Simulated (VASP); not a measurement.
# Ni₃Si: electric field gradients, 5 variants

Ni₃Si, Pm-3m (no. 221), 4 atoms in the cell. PBE, electric field gradients; PAW potentials Ni, Si (PBE set).

| Cell | Vzz of the first element (V/Å²) | Vzz of the second element (V/Å²) | Time (s) |
|---|---|---|---|
| as given | -40.87 | 0.00 | 7.3 |
| last atom moved along z (Å) = 0.01 | -40.87 | 0.01 | 15 |
| last atom moved along z (Å) = 0.02 | -40.88 | 0.03 | 16 |
| last atom moved along z (Å) = 0.05 | -40.92 | 0.21 | 15 |
| last atom moved along z (Å) = 0.1 | -41.04 | 0.84 | 15 |

## Input of the first row

INCAR:
```
GGA      = PE             # functional
PREC     = Accurate       # precision mode
ENCUT    = 400            # plane-wave cutoff, eV
EDIFF    = 1E-7           # SCF threshold, eV
LREAL    = F              # projectors in reciprocal space
LASPH    = T              # aspherical terms in the spheres
ALGO     = Normal         # electronic algorithm
NELM     = 120            # most SCF steps
LWAVE    = F              # write WAVECAR
LCHARG   = F              # write CHGCAR
ISMEAR   = 1              # smearing method
SIGMA    = 0.1            # smearing width, eV
ISPIN    = 2              # spin polarisation
MAGMOM   = 1 1 1 0        # initial moments
LORBIT   = 11             # projections on sites
LMAXMIX  = 4              # l up to which the mixer works
KPAR     = 4            
LEFG     = T            
QUAD_EFG = 162 0         
```

KPOINTS:
```
k-points
0
Gamma
  9 9 9
```

POSCAR:
```
SiNi3
1.0
    3.5420000000      0.0000000000      0.0000000000
    0.0000000000      3.5420000000      0.0000000000
    0.0000000000      0.0000000000      3.5420000000
Ni Si
3 1
Direct
    0.5000000000      0.5000000000      0.0000000000
    0.5000000000      0.0000000000      0.5000000000
    0.0000000000      0.5000000000      0.5000000000
    0.0000000000      0.0000000000      0.0000000000
```

Commands:
```
cat potpaw_PBE.64/Ni/POTCAR potpaw_PBE.64/Si/POTCAR > POTCAR
mpirun -np 4 vasp_std > vasp.out
```

VASP 6.6.1 took 7.3 s on 4 cores (AMD EPYC 9R45 (Zen 5)), a shared host.
